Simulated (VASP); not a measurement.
# TaRu (Cmmm) in VASP: notebook

TaRu is run at these levels: PBEsol; tasks: single point.

Program: VASP 6.6.1. These are calculated values, not measurements. Logs are shortened: lines on timing, memory, paths and dates and some standing lists are left out, and cuts for length are marked.

### 1 The cell of the first run

The structure is orthorhombic, space group Cmmm (No. 65). Conventional cell: a = 3.308 Å, b = 4.683 Å, c = 4.495 Å, α = 90.00°, β = 90.00°, γ = 90.00°. Ta (site symmetry mmm) has 8 Ru at 2.79 to 3.25 Å and 6 Ta at 2.87 to 3.31 Å within 3.7 Å. Ru (site symmetry mmm) has 8 Ta at 2.79 to 3.25 Å and 6 Ru at 2.87 to 3.31 Å within 3.7 Å.

### 2 Single point, PBEsol (strain +0.000 along x and y, +0.080 along z)

Input file INCAR:

```
SYSTEM = TaRu
PREC = Accurate ; ENCUT = 520
EDIFF = 1E-6 ; ISMEAR = 0
SIGMA = 0.15 ; LREAL = .False.
LASPH = .True. ; NELM = 80
ALGO = Fast ; ISIF = 2
LWAVE = .False. ; LCHARG = .False.
GGA = PS ; NBANDS = 20
```

Input file KPOINTS:

```
regular mesh
0
Gamma
  18 18 12
  0 0 0
```

Input file POSCAR:

```
TaRu
1.0
    1.6541220000     -2.3416130000      0.0000000000
    1.6541220000      2.3416130000      0.0000000000
    0.0000000000      0.0000000000      4.4954168400
Ta Ru
1 1
Direct
    0.5000000000      0.5000000000      0.5000000000
    0.0000000000      0.0000000000      0.0000000000
```

Potentials or basis: VASP PAW PBE potentials, release 64 (Ta_pv, Ru_pv).

Command:

```console
$ cat potpaw_PBE.64/Ta_pv/POTCAR potpaw_PBE.64/Ru_pv/POTCAR > POTCAR
$ mpirun -np 1 vasp_std > vasp.out
```

OUTCAR:

```text
SYSTEM = TaRu
   PREC = Accurate
   ENCUT = 520
   EDIFF = 1E-6
   ISMEAR = 0
   LREAL = .False.
   LASPH = .True.
   NELM = 80
   ISIF = 2
   GGA = PS

 ion  position               nearest neighbor table
   1  0.500  0.500  0.500-   2 2.79   2 2.79   2 2.79   2 2.79   2 3.25   2 3.25   2 3.25   2 3.25

   2  0.000  0.000  0.000-   1 2.79   1 2.79   1 2.79   1 2.79   1 3.25   1 3.25   1 3.25   1 3.25

  LATTYP: Found a base centered orthorhombic cell.
 ALAT       =     3.3082440000
 B/A-ratio  =     1.4156229105
 C/A-ratio  =     1.3588528657

  Lattice vectors:

 A1 = (   1.6541220000,  -2.3416130000,   0.0000000000)
 A2 = (   1.6541220000,   2.3416130000,   0.0000000000)
 A3 = (   0.0000000000,   0.0000000000,   4.4954168400)

Analysis of symmetry for initial positions (statically):
=====================================================================
 Subroutine PRICEL returns:
 Original cell was already a primitive cell.

 Routine SETGRP: Setting up the symmetry group for a
 base centered orthorhombic supercell.

 Subroutine GETGRP returns: Found  8 space group operations
 (whereof  8 operations were pure point group operations)
 out of a pool of  8 trial point group operations.

The static configuration has the point symmetry D_2h.

Analysis of symmetry for dynamics (positions and initial velocities):
=====================================================================
 Subroutine PRICEL returns:
 Original cell was already a primitive cell.

 Routine SETGRP: Setting up the symmetry group for a
 base centered orthorhombic supercell.

 Subroutine GETGRP returns: Found  8 space group operations
 (whereof  8 operations were pure point group operations)
 out of a pool of  8 trial point group operations.

The dynamic configuration has the point symmetry D_2h.

 Subroutine INISYM returns: Found  8 space group operations
 (whereof  8 operations are pure point group operations),
 and found     1 'primitive' translations

----------------------------------------------------------------------------------------

                                     Primitive cell

  volume of cell :      34.8243

  direct lattice vectors                    reciprocal lattice vectors
     1.654122000 -2.341613000  0.000000000     0.302275165 -0.213528025  0.000000000
     1.654122000  2.341613000  0.000000000     0.302275165  0.213528025  0.000000000
     0.000000000  0.000000000  4.495416840     0.000000000  0.000000000  0.222448782

  length of vectors
     2.866927106  2.866927106  4.495416840     0.370087142  0.370087142  0.222448782

  position of ions in fractional coordinates (direct lattice)
     0.500000000  0.500000000  0.500000000
     0.000000000  0.000000000  0.000000000

  ion indices of the primitive-cell ions
   primitive index   ion index
                 1           1
                 2           2

----------------------------------------------------------------------------------------

 KPOINTS: regular mesh

Automatic generation of k-mesh.
 Grid dimensions read from file:
 generate k-points for:   18   18   12

 Generating k-lattice:

  Cartesian coordinates                     Fractional coordinates (reciprocal lattice)
     0.016793065 -0.011862668  0.000000000     0.055555556  0.000000000  0.000000000
     0.016793065  0.011862668  0.000000000     0.000000000  0.055555556  0.000000000
     0.000000000  0.000000000  0.018537398     0.000000000  0.000000000  0.083333333

  Length of vectors
     0.020560397  0.020560397  0.018537398

  Shift w.r.t. Gamma in fractional coordinates (k-lattice)
     0.000000000  0.000000000  0.000000000

 Subroutine IBZKPT returns following result:
 ===========================================

 Found    637 irreducible k-points:

 Following reciprocal coordinates:
            Coordinates               Weight
  0.000000  0.000000  0.000000      1.000000
  0.055556  0.000000  0.000000      4.000000
  0.111111  0.000000  0.000000      4.000000
  0.166667 -0.000000  0.000000      4.000000
  0.222222 -0.000000  0.000000      4.000000
  0.277778 -0.000000  0.000000      4.000000
[... 16 lines left out ...]
 -0.277778  0.055556  0.000000      4.000000
 -0.222222  0.055556  0.000000      4.000000
 [... further k-points ...]
   k-points           NKPTS =    637   k-points in BZ     NKDIM =    637   number of bands    NBANDS=     20
   number of dos      NEDOS =    301   number of ions     NIONS =      2
   total plane-waves  NPLWV =  20736
   dimension x,y,z NGX =    24 NGY =   24 NGZ =   36
   dimension x,y,z NGXF=    48 NGYF=   48 NGZF=   72
   ions per type =               1   1
   NGX,Y,Z   is equivalent  to a cutoff of  13.92, 13.92, 13.31 a.u.
   NGXF,Y,Z  is equivalent  to a cutoff of  27.83, 27.83, 26.63 a.u.
 SYSTEM =  TaRu
   PREC   = accura    normal or accurate (medium, high low for compatibility)
   ISTART =      0    job   : 0-new  1-cont  2-samecut
   ICHARG =      2    charge: 1-file 2-atom 10-const
   ISPIN  =      1    spin polarized calculation?
   LNONCOLLINEAR =      F non collinear calculations
   LSORBIT =      F    spin-orbit coupling
   LASPH  =      T    aspherical Exc in radial PAW
   ENCUT  =  520.0 eV  38.22 Ry    6.18 a.u.   5.33  5.33  8.36*2*pi/ulx,y,z
   NELM   =     80;   NELMIN=  2; NELMDL= -5     # of ELM steps
   EDIFF  = 0.1E-05   stopping-criterion for ELM
   LREAL  =      F    real-space projection
   EDIFFG = 0.1E-04   stopping-criterion for IOM
   NSW    =      0    number of steps for IOM
   IBRION =     -1    ionic relax: 0-MD 1-quasi-New 2-CG
   NFREE  =      0    steps in history (QN), initial steepest desc. (CG)
   ISIF   =      2    stress and relaxation
   ISYM   =      2    0-nonsym 1-usesym 2-fastsym
   POTIM  = 0.5000    time-step for ionic-motion
   TEBEG  =    0.0;   TEEND  =   0.0 temperature during run
   PSTRESS=    0.0 pullay stress
   NELECT =      25.0000    total number of electrons
   NUPDOWN=      -1.0000    fix difference up-down
   EMIN   =  10.00;   EMAX   =-10.00  energy-range for DOS
   EFERMI =   0.00;   METHOD = LEGACY
   ISMEAR =     0;   SIGMA  =   0.15  broadening in eV -4-tet -1-fermi 0-gaus
   EFERMI_NEDOS =   21; number of points for ismear=-14 and -15
   IALGO  =     68    algorithm
   IMIX   =      4    mixing-type and parameters
     AMIX     =   0.40;   BMIX     =  1.00
     AMIX_MAG =   1.60;   BMIX_MAG =  1.00
  volume/ion in A,a.u.               =      17.41       117.50
  Fermi-wavevector in a.u.,A,eV,Ry     =   1.465865  2.770083 29.235655  2.148760
  Thomas-Fermi vector in A             =   2.581671
   LORBIT       =      0    0 simple, 1 ext, 2 COOP (PROOUT), +10 PAW based schemes
   GGA     = PS    functional components
   LHFCALC =     F    Hartree Fock is set to
   AEXX    =    0.0000 exact exchange contribution
   IVDW    =     0    specifies the selected vdW correction
   LEPSILON=     F    determine dielectric tensor
   LRPA    =     F    only Hartree local field effects (RPA)
 non-spin polarized calculation
 RMM-DIIS sequential band-by-band and
 Gauss-broadening in eV      SIGMA  =   0.15
  energy-cutoff  :      520.00
  volume of cell :       34.82
 maximum number of plane-waves:       957
 NGX is ok and might be reduce to    24
   NGX = 11   NGY = 11   NGZ = 17

 number of electron      24.9999998 magnetization

 Free energy of the ion-electron system (eV)
  ---------------------------------------------------
  ext. energy  EPLUGINS =         0.00000000
  ---------------------------------------------------
  free energy    TOTEN  =       -22.58654799 eV

  energy without entropy =      -22.55411778  energy(sigma->0) =      -22.57033289

 E-fermi :   7.5826     XC(G=0): -12.8568

 val. band max:        7.5788909882   @ k =   0.1667   0.1667   0.4167
 cond. band min:       7.5827390369   @ k =   0.5000  -0.0000   0.5000
 fundamental gap:      0.0038480487
 Fermi energy:         7.5825580891

 k-point     1 :       0.0000    0.0000    0.0000
  band No.  band energies     occupation
      1     -35.0097      2.00000
      2     -34.8943      2.00000
      3     -34.7276      2.00000
      4     -26.9576      2.00000
      5     -26.4958      2.00000
      6     -26.3421      2.00000
[... 12 lines left out ...]
     19      17.8678      0.00000
     20      19.3760      0.00000

 k-point     2 :       0.0556    0.0000    0.0000
  band No.  band energies     occupation
      1     -35.0082      2.00000
      2     -34.8985      2.00000
      3     -34.7329      2.00000
      4     -26.9556      2.00000
      5     -26.5096      2.00000
      6     -26.3559      2.00000
[... 12 lines left out ...]
     19      17.7786      0.00000
     20      19.5250      0.00000

 k-point     3 :       0.1111    0.0000    0.0000
  band No.  band energies     occupation
      1     -35.0041      2.00000
      2     -34.9122      2.00000
      3     -34.7466      2.00000
      4     -26.9499      2.00000
      5     -26.5599      2.00000
      6     -26.3843      2.00000
[... 12 lines left out ...]
     19      17.5150      0.00000
     20      19.8394      0.00000

 k-point     4 :       0.1667   -0.0000    0.0000
  band No.  band energies     occupation
      1     -34.9977      2.00000
      2     -34.9369      2.00000
      3     -34.7636      2.00000
      4     -26.9411      2.00000
      5     -26.6562      2.00000
      6     -26.4069      2.00000
[... 12 lines left out ...]
     19      17.0987      0.00000
     20      19.8405      0.00000

 k-point     5 :       0.2222   -0.0000    0.0000
  band No.  band energies     occupation
      1     -34.9899      2.00000
      2     -34.9725      2.00000
      3     -34.7788      2.00000
      4     -26.9302      2.00000
      5     -26.7851      2.00000
      6     -26.4213      2.00000
[... 12 lines left out ...]
     19      16.5755      0.00000
     20      19.2125      0.00000
[... 353 lines left out ...]
      6     -26.4567      2.00000
[... 12 lines left out ...]
     19      17.1655      0.00000
     20      17.8947      0.00000

 k-point    22 :      -0.3333    0.0556    0.0000
  band No.  band energies     occupation
      1     -35.0496      2.00000
      2     -34.9751      2.00000
      3     -34.8046      2.00000
      4     -27.0354      2.00000
      5     -26.9039      2.00000
      6     -26.4493      2.00000
[... 12 lines left out ...]
     19      16.8182      0.00000
     20      17.8016      0.00000

 k-point    23 :      -0.2778    0.0556    0.0000
  band No.  band energies     occupation
      1     -35.0060      2.00000
      2     -34.9831      2.00000
      3     -34.7974      2.00000
      4     -26.9148      2.00000
      5     -26.9025      2.00000
      6     -26.4422      2.00000
[... 12 lines left out ...]
     19      16.4110      0.00000
     20      18.7075      0.00000

 k-point    24 :      -0.2222    0.0556    0.0000
  band No.  band energies     occupation
      1     -34.9913      2.00000
      2     -34.9637      2.00000
      3     -34.7865      2.00000
      4     -26.9264      2.00000
      5     -26.7617      2.00000
      6     -26.4353      2.00000
[... 12 lines left out ...]
     19      16.9289      0.00000
     20      19.6357      0.00000

 [... further k-points ...]
[... 5 lines left out ...]
  --------------------------------------------------------------------------------------
  -------------------------------------------------------------------------------------
  Total       -5.2106414     -3.8796441     -6.7287498     -0.0000000      0.0000000      0.0000000
  in kB     -239.7282130   -178.4924502   -309.5724737     -0.0000000      0.0000000      0.0000000
  external PRESSURE =    -242.5977123 kB  Pullay stress =       0.0000000 kB

 VOLUME and BASIS-vectors are now :
 -----------------------------------------------------------------------------
  energy-cutoff  :      520.00
  volume of cell :       34.82
      direct lattice vectors                 reciprocal lattice vectors
     1.654122000 -2.341613000  0.000000000     0.302275165 -0.213528025  0.000000000
     1.654122000  2.341613000  0.000000000     0.302275165  0.213528025  0.000000000
     0.000000000  0.000000000  4.495416840     0.000000000  0.000000000  0.222448782

 POSITION                                       TOTAL-FORCE (eV/Angst)
 -----------------------------------------------------------------------------------
      1.65412      0.00000      2.24771        -0.000000      0.000000      0.000000
      0.00000      0.00000      0.00000         0.000000      0.000000      0.000000
 -----------------------------------------------------------------------------------
    total drift:                                0.000000     -0.000000      0.000000

  FREE ENERGIE OF THE ION-ELECTRON SYSTEM (eV)
  ---------------------------------------------------
  free  energy   TOTEN  =       -22.5865479896 eV

  energy  without entropy=      -22.5541177808  energy(sigma->0) =      -22.57033289
```

It took 2.4 min on 1 thread of Intel Xeon 6975P-C (Granite Rapids), shared host; peak memory 0.52 GiB.

What came out:

- Free energy: -22.5865 eV
- Pressure: -24.3 GPa

Caveat: the cell differs from its parent crystal (strain +0.000 along x and y, +0.080 along z); the PAW data sets were made with another functional, which shifts forces and pressure a little; spin-orbit coupling is left out, which moves the levels of the heavy elements.

[end of part 1 of 2]
